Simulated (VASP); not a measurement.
# Rb3Hg (Pm-3m) in VASP: notebook

Runs on Rb3Hg. Level: PBEsol. Tasks: single point.

Everything below comes from runs of VASP 6.6.1. Logs are shortened: lines on timing, memory, paths and dates and some standing lists are left out, and cuts for length are marked.

### Step 1. The cell of the first run

Symmetry: Pm-3m, No. 221, cubic system. The conventional cell has a = 6.330 Å, b = 6.330 Å, c = 6.330 Å, α = 90.00°, β = 90.00°, γ = 90.00°. Rb (site symmetry 4/mmm) has 8 Rb at 4.48 Å and 4 Hg at 4.48 Å within 5.9 Å. Hg (site symmetry m-3m) has 12 Rb at 4.48 Å within 5.9 Å.

### Step 2. Single point, PBEsol

Contents of INCAR:

```
PREC = Accurate
ENCUT = 500
EDIFF = 1E-6
ISMEAR = 1
SIGMA = 0.15
LREAL = False
LASPH = True
NELM = 120
ALGO = Normal
ISIF = 2
LWAVE = False
LCHARG = False
GGA = PS
NBANDS = 28
GGA_COMPAT = False
```

Contents of KPOINTS:

```
Automatic mesh
0
Gamma
  4 4 4
```

Contents of POSCAR:

```
Rb3Hg
1.0
    6.3302240000      0.0000000000      0.0000000000
    0.0000000000      6.3302240000      0.0000000000
    0.0000000000      0.0000000000      6.3302240000
Rb Hg
3 1
Direct
    0.0000000000      0.5000000000      0.5000000000
    0.5000000000      0.0000000000      0.5000000000
    0.5000000000      0.5000000000      0.0000000000
    0.0000000000      0.0000000000      0.0000000000
```

Potentials or basis: VASP PAW PBE potentials, release 64 (Rb_sv, Hg).

On the command line:

```bash
cat potpaw_PBE.64/Rb_sv/POTCAR potpaw_PBE.64/Hg/POTCAR > POTCAR
mpirun -np 1 vasp_std > vasp.out
```

OUTCAR:

```text
PREC = Accurate
   ENCUT = 500
   EDIFF = 1E-6
   ISMEAR = 1
   LREAL = False
   LASPH = True
   NELM = 120
   ISIF = 2
   GGA = PS

 ion  position               nearest neighbor table
   1  0.000  0.500  0.500-   2 4.48   3 4.48   4 4.48   3 4.48   4 4.48   2 4.48   4 4.48   4 4.48
                             2 4.48   3 4.48   3 4.48   2 4.48
   2  0.500  0.000  0.500-   1 4.48   3 4.48   4 4.48   3 4.48   4 4.48   1 4.48   3 4.48   3 4.48
                             1 4.48   4 4.48   4 4.48   1 4.48
   3  0.500  0.500  0.000-   1 4.48   2 4.48   4 4.48   1 4.48   2 4.48   2 4.48   4 4.48   2 4.48
                             1 4.48   4 4.48   1 4.48   4 4.48
   4  0.000  0.000  0.000-   1 4.48   2 4.48   3 4.48   1 4.48   2 4.48   1 4.48   3 4.48   1 4.48
                             2 4.48   3 4.48   2 4.48   3 4.48

  LATTYP: Found a simple cubic cell.
 ALAT       =     6.3302240000

  Lattice vectors:

 A1 = (   6.3302240000,   0.0000000000,   0.0000000000)
 A2 = (   0.0000000000,   6.3302240000,   0.0000000000)
 A3 = (   0.0000000000,   0.0000000000,   6.3302240000)

Analysis of symmetry for initial positions (statically):
=====================================================================
 Subroutine PRICEL returns:
 Original cell was already a primitive cell.

 Routine SETGRP: Setting up the symmetry group for a
 simple cubic supercell.

 Subroutine GETGRP returns: Found 48 space group operations
 (whereof 48 operations were pure point group operations)
 out of a pool of 48 trial point group operations.

The static configuration has the point symmetry O_h .

Analysis of symmetry for dynamics (positions and initial velocities):
=====================================================================
 Subroutine PRICEL returns:
 Original cell was already a primitive cell.

 Routine SETGRP: Setting up the symmetry group for a
 simple cubic supercell.

 Subroutine GETGRP returns: Found 48 space group operations
 (whereof 48 operations were pure point group operations)
 out of a pool of 48 trial point group operations.

The dynamic configuration has the point symmetry O_h .

 Subroutine INISYM returns: Found 48 space group operations
 (whereof 48 operations are pure point group operations),
 and found     1 'primitive' translations

----------------------------------------------------------------------------------------
[... 81 lines left out ...]
   NELM   =    120;   NELMIN=  2; NELMDL= -5     # of ELM steps
   EDIFF  = 0.1E-05   stopping-criterion for ELM
   LREAL  =      F    real-space projection
   EDIFFG = 0.1E-04   stopping-criterion for IOM
   NSW    =      0    number of steps for IOM
   IBRION =     -1    ionic relax: 0-MD 1-quasi-New 2-CG
   NFREE  =      0    steps in history (QN), initial steepest desc. (CG)
   ISIF   =      2    stress and relaxation
   ISYM   =      2    0-nonsym 1-usesym 2-fastsym
   POTIM  = 0.5000    time-step for ionic-motion
   TEBEG  =    0.0;   TEEND  =   0.0 temperature during run
   PSTRESS=    0.0 pullay stress
   NELECT =      39.0000    total number of electrons
   NUPDOWN=      -1.0000    fix difference up-down
   EMIN   =  10.00;   EMAX   =-10.00  energy-range for DOS
   EFERMI =   0.00;   METHOD = LEGACY
   ISMEAR =     1;   SIGMA  =   0.15  broadening in eV -4-tet -1-fermi 0-gaus
   EFERMI_NEDOS =   21; number of points for ismear=-14 and -15
   IALGO  =     38    algorithm
   IMIX   =      4    mixing-type and parameters
     AMIX     =   0.40;   BMIX     =  1.00
     AMIX_MAG =   1.60;   BMIX_MAG =  1.00
  volume/ion in A,a.u.               =      63.42       427.95
  Fermi-wavevector in a.u.,A,eV,Ry     =   0.877022  1.657332 10.465167  0.769168
  Thomas-Fermi vector in A             =   1.996913
   LORBIT       =      0    0 simple, 1 ext, 2 COOP (PROOUT), +10 PAW based schemes
   GGA     = PS    functional components
   LHFCALC =     F    Hartree Fock is set to
   AEXX    =    0.0000 exact exchange contribution
   IVDW    =     0    specifies the selected vdW correction
   LEPSILON=     F    determine dielectric tensor
   LRPA    =     F    only Hartree local field effects (RPA)
 non-spin polarized calculation
 Methfessel and Paxton  Order N= 1 SIGMA  =   0.15
  energy-cutoff  :      500.00
  volume of cell :      253.66
 maximum number of plane-waves:      6488
 NGX is ok and might be reduce to    48
   NGX = 23   NGY = 23   NGZ = 23

 number of electron      39.0000005 magnetization

 Free energy of the ion-electron system (eV)
  ---------------------------------------------------
  ext. energy  EPLUGINS =         0.00000000
  ---------------------------------------------------
  free energy    TOTEN  =        -3.59977189 eV

  energy without entropy =       -3.58742413  energy(sigma->0) =       -3.59565597

 E-fermi :   0.4539     XC(G=0):  -6.4873

 val. band max:        0.4182178688   @ k =   0.5000   0.2500   0.0000
 cond. band min:       0.4680183367   @ k =   0.2500   0.2500   0.0000
 fundamental gap:      0.0498004680
 Fermi energy:         0.4538773289

 k-point     1 :       0.0000    0.0000    0.0000
  band No.  band energies     occupation
      1     -28.2986      2.00000
      2     -28.2783      2.00000
      3     -28.2783      2.00000
      4     -12.5063      2.00000
      5     -12.5063      2.00000
      6     -12.5063      2.00000
[... 299 lines left out ...]
     27       4.3441      0.00000
     28       4.3441      0.00000

------------------------ aborting loop because EDIFF is reached ----------------------------------------

  FORCE on cell =-STRESS in cart. coord.  units (eV):
  Direction    XX          YY          ZZ          XY          YZ          ZX
  --------------------------------------------------------------------------------------
  -------------------------------------------------------------------------------------
  Total       -0.6132799     -0.6132799     -0.6132799      0.0000000     -0.0000000      0.0000000
  in kB       -3.8735759     -3.8735759     -3.8735759      0.0000000     -0.0000000      0.0000000
  external PRESSURE =      -3.8735759 kB  Pullay stress =       0.0000000 kB

 VOLUME and BASIS-vectors are now :
 -----------------------------------------------------------------------------
  energy-cutoff  :      500.00
  volume of cell :      253.66
      direct lattice vectors                 reciprocal lattice vectors
     6.330224000  0.000000000  0.000000000     0.157972293  0.000000000  0.000000000
     0.000000000  6.330224000  0.000000000     0.000000000  0.157972293  0.000000000
     0.000000000  0.000000000  6.330224000     0.000000000  0.000000000  0.157972293

 POSITION                                       TOTAL-FORCE (eV/Angst)
 -----------------------------------------------------------------------------------
      0.00000      3.16511      3.16511         0.000000      0.000000      0.000000
      3.16511      0.00000      3.16511         0.000000      0.000000      0.000000
      3.16511      3.16511      0.00000         0.000000      0.000000      0.000000
      0.00000      0.00000      0.00000         0.000000      0.000000      0.000000
 -----------------------------------------------------------------------------------
    total drift:                                0.000000     -0.000000     -0.000000

  FREE ENERGIE OF THE ION-ELECTRON SYSTEM (eV)
  ---------------------------------------------------
  free  energy   TOTEN  =        -3.5997718912 eV

  energy  without entropy=       -3.5874241326  energy(sigma->0) =       -3.59565597
```

Run time: 92 s. Hardware: 1 thread of AMD EPYC 7R13, shared host; peak memory 0.31 GiB.

What came out:

- Free energy: -3.5998 eV
- Pressure: -0.4 GPa
- Band gap on the k mesh: zero (an odd number of electrons rules out a gap without spin polarisation)

Caveat: the PAW data sets were made with another functional, which shifts forces and pressure a little; spin-orbit coupling is left out, which moves the levels of the heavy elements.

### Step 3. Single point, PBEsol

Contents of INCAR:

```
SYSTEM = Rb3Hg
ALGO = Normal ; EDIFF = 1E-6
ENCUT = 500 ; GGA = PS
GGA_COMPAT = .FALSE. ; ISIF = 2
ISMEAR = 1 ; LASPH = .TRUE.
LCHARG = .FALSE. ; LREAL = .FALSE.
LWAVE = .FALSE. ; NBANDS = 28
NELM = 120 ; PREC = Accurate
SIGMA = 0.15
```

Contents of KPOINTS:

```
k-points
0
G
  4 4 4
  0 0 0
```

POSCAR is that of step 2.

Potentials or basis: VASP PAW PBE potentials, release 64 (Rb_sv, Hg).

On the command line:

```bash
cat potpaw_PBE.64/Rb_sv/POTCAR potpaw_PBE.64/Hg/POTCAR > POTCAR
mpirun -np 1 vasp_std > vasp.out
```

OUTCAR:

```text
SYSTEM = Rb3Hg
   EDIFF = 1E-6
   ENCUT = 500
   GGA = PS
   ISIF = 2
   ISMEAR = 1
   LASPH = .TRUE.
   LREAL = .FALSE.
   NELM = 120
   PREC = Accurate

 ion  position               nearest neighbor table
   1  0.000  0.500  0.500-   2 4.48   3 4.48   4 4.48   3 4.48   4 4.48   2 4.48   4 4.48   4 4.48
                             2 4.48   3 4.48   3 4.48   2 4.48
   2  0.500  0.000  0.500-   1 4.48   3 4.48   4 4.48   3 4.48   4 4.48   1 4.48   3 4.48   3 4.48
                             1 4.48   4 4.48   4 4.48   1 4.48
   3  0.500  0.500  0.000-   1 4.48   2 4.48   4 4.48   1 4.48   2 4.48   2 4.48   4 4.48   2 4.48
                             1 4.48   4 4.48   1 4.48   4 4.48
   4  0.000  0.000  0.000-   1 4.48   2 4.48   3 4.48   1 4.48   2 4.48   1 4.48   3 4.48   1 4.48
                             2 4.48   3 4.48   2 4.48   3 4.48

  LATTYP: Found a simple cubic cell.
 ALAT       =     6.3302240000

  Lattice vectors:

 A1 = (   6.3302240000,   0.0000000000,   0.0000000000)
 A2 = (   0.0000000000,   6.3302240000,   0.0000000000)
 A3 = (   0.0000000000,   0.0000000000,   6.3302240000)

Analysis of symmetry for initial positions (statically):
[... 161 lines left out ...]
  energy without entropy =       -3.58742413  energy(sigma->0) =       -3.59565597

 E-fermi :   0.4539     XC(G=0):  -6.4873

 val. band max:        0.4182178688   @ k =   0.5000   0.2500   0.0000
 cond. band min:       0.4680183367   @ k =   0.2500   0.2500   0.0000
 fundamental gap:      0.0498004680
 Fermi energy:         0.4538773289

 k-point     1 :       0.0000    0.0000    0.0000
  band No.  band energies     occupation
      1     -28.2986      2.00000
      2     -28.2783      2.00000
      3     -28.2783      2.00000
      4     -12.5063      2.00000
      5     -12.5063      2.00000
      6     -12.5063      2.00000
[... 299 lines left out ...]
     27       4.3441      0.00000
     28       4.3441      0.00000

------------------------ aborting loop because EDIFF is reached ----------------------------------------

  FORCE on cell =-STRESS in cart. coord.  units (eV):
  Direction    XX          YY          ZZ          XY          YZ          ZX
  --------------------------------------------------------------------------------------
  -------------------------------------------------------------------------------------
  Total       -0.6132799     -0.6132799     -0.6132799      0.0000000     -0.0000000      0.0000000
  in kB       -3.8735759     -3.8735759     -3.8735759      0.0000000     -0.0000000      0.0000000
  external PRESSURE =      -3.8735759 kB  Pullay stress =       0.0000000 kB

 VOLUME and BASIS-vectors are now :
 -----------------------------------------------------------------------------
  energy-cutoff  :      500.00
  volume of cell :      253.66
      direct lattice vectors                 reciprocal lattice vectors
     6.330224000  0.000000000  0.000000000     0.157972293  0.000000000  0.000000000
     0.000000000  6.330224000  0.000000000     0.000000000  0.157972293  0.000000000
     0.000000000  0.000000000  6.330224000     0.000000000  0.000000000  0.157972293

 POSITION                                       TOTAL-FORCE (eV/Angst)
 -----------------------------------------------------------------------------------
      0.00000      3.16511      3.16511         0.000000      0.000000      0.000000
      3.16511      0.00000      3.16511         0.000000      0.000000      0.000000
      3.16511      3.16511      0.00000         0.000000      0.000000      0.000000
      0.00000      0.00000      0.00000         0.000000      0.000000      0.000000
 -----------------------------------------------------------------------------------
    total drift:                                0.000000     -0.000000     -0.000000

  FREE ENERGIE OF THE ION-ELECTRON SYSTEM (eV)
  ---------------------------------------------------
  free  energy   TOTEN  =        -3.5997718912 eV

  energy  without entropy=       -3.5874241326  energy(sigma->0) =       -3.59565597
```

stdout:

```text
POSCAR found type information on POSCAR RbHg
 POSCAR found :  2 types and       4 ions
 scaLAPACK will be used
 -----------------------------------------------------------------------------
|                                                                             |
|                                                                             |
|     You enforced a specific xc type in the INCAR file but a different       |
|     I HOPE YOU KNOW WHAT YOU ARE DOING!                                     |
|                                                                             |
 -----------------------------------------------------------------------------

 LDA part: xc-table for (Slater+PW92), standard interpolation
 POSCAR, INCAR and KPOINTS ok, starting setup
 FFT: planning ... GRIDC
 FFT: planning ... GRID_SOFT
 FFT: planning ... GRID
 WAVECAR not read
 entering main loop
```

It took 1.7 min on 1 thread of AMD EPYC 7R13, shared host; peak memory 0.31 GiB.

Results:

```
Free energy            : -3.5998 eV
Pressure               : -0.4 GPa
Band gap on the k mesh : zero (an odd number of electrons rules out a gap without spin polarisation)
```

Caveat: the PAW data sets were made with another functional, which shifts forces and pressure a little; spin-orbit coupling is left out, which moves the levels of the heavy elements.
